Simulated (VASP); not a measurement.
# Vibrations of GeS: a test of the settings

Aim: test the modes of GeS against the numerical settings. The starting structure is a measured crystal structure from the Crystallography Open Database.

Method: Kohn-Sham DFT with plane waves and PAW; LDA, in VASP 6.6.1.

**1. The starting structure**

The structure is orthorhombic, space group Pnma (No. 62). The conventional cell has a = 10.481 Å, b = 3.646 Å, c = 4.299 Å, α = 90.00°, β = 90.00°, γ = 90.00°. Nearest to Ge lie 3 S at 2.44 to 2.45 Å. Nearest to S lie 3 Ge at 2.44 to 2.45 Å. Farther neighbours and most contacts between anions are not listed.

As a file:

```
Ge S
1.0
    10.48100    0.00000    0.00000
     0.00000    3.64600    0.00000
     0.00000    0.00000    4.29900
Ge S
4 4
Direct
  0.87790 0.75000 0.87230
  0.62210 0.25000 0.37230
  0.37790 0.75000 0.62770
  0.12210 0.25000 0.12770
  0.15050 0.75000 0.49770
  0.34950 0.25000 0.99770
  0.65050 0.75000 0.00230
  0.84950 0.25000 0.50230
```

**2. Reference modes**

The cell comes from a relaxation at this level, not shown (151.84 Å³).

The input, INCAR:

```
SYSTEM = GeS
PREC = Accurate
ENCUT = 450
EDIFF = 1E-08
NELM = 100
ISMEAR = 0
SIGMA = 0.03
LREAL = .FALSE.
ALGO = Normal
GGA = CA
NBANDS = 49
LORBIT = 11
LWAVE = .FALSE.
LCHARG = .FALSE.
KPAR = 8
IBRION = 6
NFREE = 2
POTIM = 0.015
NSW = 1
ISIF = 2
```

The input, POSCAR:

```
GeS
1.0
   10.2061293804      0.0000000000      0.0000000000
    0.0000000000      3.6434559565      0.0000000000
    0.0000000000      0.0000000000      4.0833482785
Ge S
4 4
Direct
    0.8809857728      0.7500000000      0.8833899348
    0.6190142272      0.2500000000      0.3833899348
    0.3809857728      0.7500000000      0.6166100652
    0.1190142272      0.2500000000      0.1166100652
    0.1472581965      0.7500000000      0.5048824455
    0.3527418035      0.2500000000      0.0048824455
    0.6472581965      0.7500000000      0.9951175545
    0.8527418035      0.2500000000      0.4951175545
```

The input, KPOINTS:

```
Automatic mesh
0
Gamma
2 6 6
0 0 0
```

PAW data sets: Ge_d and S (LDA family, release 64).

Command:

```console
$ mpirun -np 8 vasp_std
```

Output:

```text
[banner, memory and clock lines left out]
running    8 mpi-ranks, on    1 nodes
 distrk:  each k-point on    1 cores,    8 groups
 distr:  one band on    1 cores,    1 groups

 POSCAR found type information on POSCAR GeS
 POSCAR found :  2 types and       8 ions
|                                                                             |
|           W    W    AA    RRRRR   N    N  II  N    N   GGGG   !!!           |
|           W    W   A  A   R    R  NN   N  II  NN   N  G    G  !!!           |
|           W    W  A    A  R    R  N N  N  II  N N  N  G       !!!           |
|           W WW W  AAAAAA  RRRRR   N  N N  II  N  N N  G  GGG   !            |
|           WW  WW  A    A  R   R   N   NN  II  N   NN  G    G                |
|           W    W  A    A  R    R  N    N  II  N    N   GGGG   !!!           |
|                                                                             |
|     For optimal performance we recommend to set                             |
|       NCORE = 2 up to number-of-cores-per-socket                            |
|     NCORE specifies how many cores store one orbital (NPAR=cpu/NCORE).      |
|     This setting can greatly improve the performance of VASP for DFT.       |
|     The default, NCORE=1 might be grossly inefficient on modern             |
|     multi-core architectures or massively parallel machines. Do your        |
|     Unfortunately you need to use the default for GW and RPA                |
|     calculations (for HF NCORE is supported but not extensively tested      |
|     yet).                                                                   |
|                                                                             |

 LDA part: xc-table for (Slater(with rela. corr.)+CA(PZ))
 , standard interpolation
 POSCAR, INCAR and KPOINTS ok, starting setup
 FFT: planning ... GRIDC
 FFT: planning ... GRID_SOFT
 FFT: planning ... GRID
 WAVECAR not read
 entering main loop
       N       E                     dE             d eps       ncg     rms          rms(c)
DAV:   1     0.884817413816E+03    0.88482E+03   -0.33628E+04  3964   0.342E+03
DAV:   2     0.135260190224E+03   -0.74956E+03   -0.71726E+03  3136   0.935E+02
DAV:   3    -0.288802950121E+02   -0.16414E+03   -0.15661E+03  3650   0.223E+02
DAV:   4    -0.421697756987E+02   -0.13289E+02   -0.13088E+02  3789   0.693E+01
DAV:   5    -0.426011711026E+02   -0.43140E+00   -0.42989E+00  3699   0.132E+01    0.138E+01
DAV:   6    -0.419181346529E+02    0.68304E+00   -0.13309E+00  4438   0.629E+00    0.876E+00
DAV:   7    -0.418662800187E+02    0.51855E-01   -0.56509E-01  4034   0.286E+00    0.141E+00
DAV:   8    -0.418537101259E+02    0.12570E-01   -0.76493E-02  4130   0.189E+00    0.393E-01
DAV:   9    -0.418536374798E+02    0.72646E-04   -0.82774E-03  3653   0.466E-01    0.166E-01
DAV:  10    -0.418536834557E+02   -0.45976E-04   -0.72474E-04  4289   0.146E-01    0.700E-02
DAV:  11    -0.418536814066E+02    0.20491E-05   -0.59471E-05  4347   0.563E-02    0.195E-02
DAV:  12    -0.418536787545E+02    0.26521E-05   -0.11226E-05  3864   0.156E-02    0.703E-03
DAV:  13    -0.418536787566E+02   -0.21155E-08   -0.24612E-06  4010   0.944E-03    0.179E-03
DAV:  14    -0.418536787400E+02    0.16607E-07   -0.39209E-07  3826   0.465E-03    0.173E-03
DAV:  15    -0.418536787285E+02    0.11471E-07   -0.75117E-08  3251   0.176E-03    0.503E-04
DAV:  16    -0.418536787287E+02   -0.21100E-09   -0.13031E-08  2274   0.823E-04
   1 F= -.41853679E+02 E0= -.41853679E+02  d E =-.176444E-24
[... from here on, the cycles between the ionic steps are left out ...]
   2 F= -.41853013E+02 E0= -.41853013E+02  d E =-.272048E-24
   3 F= -.41853038E+02 E0= -.41853038E+02  d E =-.203027E-23
   4 F= -.41853297E+02 E0= -.41853297E+02  d E =-.180288E-25
   5 F= -.41853297E+02 E0= -.41853297E+02  d E =-.197405E-23
   6 F= -.41853055E+02 E0= -.41853055E+02  d E =-.259716E-23
   7 F= -.41853011E+02 E0= -.41853011E+02  d E =-.206779E-25
   8 F= -.41852959E+02 E0= -.41852959E+02  d E =-.331302E-26
   9 F= -.41852981E+02 E0= -.41852981E+02  d E =-.171776E-21
  10 F= -.41853122E+02 E0= -.41853122E+02  d E =-.497960E-25
  11 F= -.41853122E+02 E0= -.41853122E+02  d E =-.816967E-24
  12 F= -.41852947E+02 E0= -.41852947E+02  d E =-.308660E-22
 Finite differences progress:
  Degree of freedom:   6/  6
  Displacement:        1/  2
  Total:              11/ 12
 bond charge predicted
       N       E                     dE             d eps       ncg     rms          rms(c)
DAV:   1    -0.418492157406E+02    0.37308E-02   -0.91047E-01  3764   0.250E+00    0.495E-01
DAV:   2    -0.418530609763E+02   -0.38452E-02   -0.42630E-02  4124   0.101E+00    0.105E-01
DAV:   3    -0.418530190672E+02    0.41909E-04   -0.13744E-03  4452   0.368E-01    0.797E-02
DAV:   4    -0.418529500774E+02    0.68990E-04   -0.27216E-04  4182   0.973E-02    0.320E-02
DAV:   5    -0.418529564177E+02   -0.63402E-05   -0.74041E-05  3392   0.622E-02    0.153E-02
DAV:   6    -0.418529561778E+02    0.23984E-06   -0.31887E-06  4069   0.321E-02    0.953E-03
DAV:   7    -0.418529553748E+02    0.80301E-06   -0.40122E-06  4490   0.175E-02    0.158E-03
DAV:   8    -0.418529554035E+02   -0.28638E-07   -0.74889E-07  3733   0.611E-03    0.207E-03
DAV:   9    -0.418529553987E+02    0.47348E-08   -0.72648E-08  3552   0.249E-03
  13 F= -.41852955E+02 E0= -.41852955E+02  d E =-.151003E-26
 Finite differences progress:
  Degree of freedom:   6/  6
  Displacement:        2/  2
  Total:              12/ 12
```

Elapsed: 3.1 min, on 8 MPI ranks of Intel Xeon 6975P-C (Granite Rapids), shared host; peak memory 3.4 GiB; 21 min of CPU time.

The logs omit lines about the potential files and the build; timing stands in the text.

[end of part 1 of 3]

[Lines on the potential files, build, host, timing and source positions are cut from VASP's logs without a mark.]

[Logs are printed without paths, hosts, clocks, repeated set-up lines and the standing remarks that a program may print on its own settings, such as how far it seeks lower states.]

[Hosts, paths, dates, database ids (printed as entryN), source tags and the programs' standing remarks are cut or masked in the printed files.]
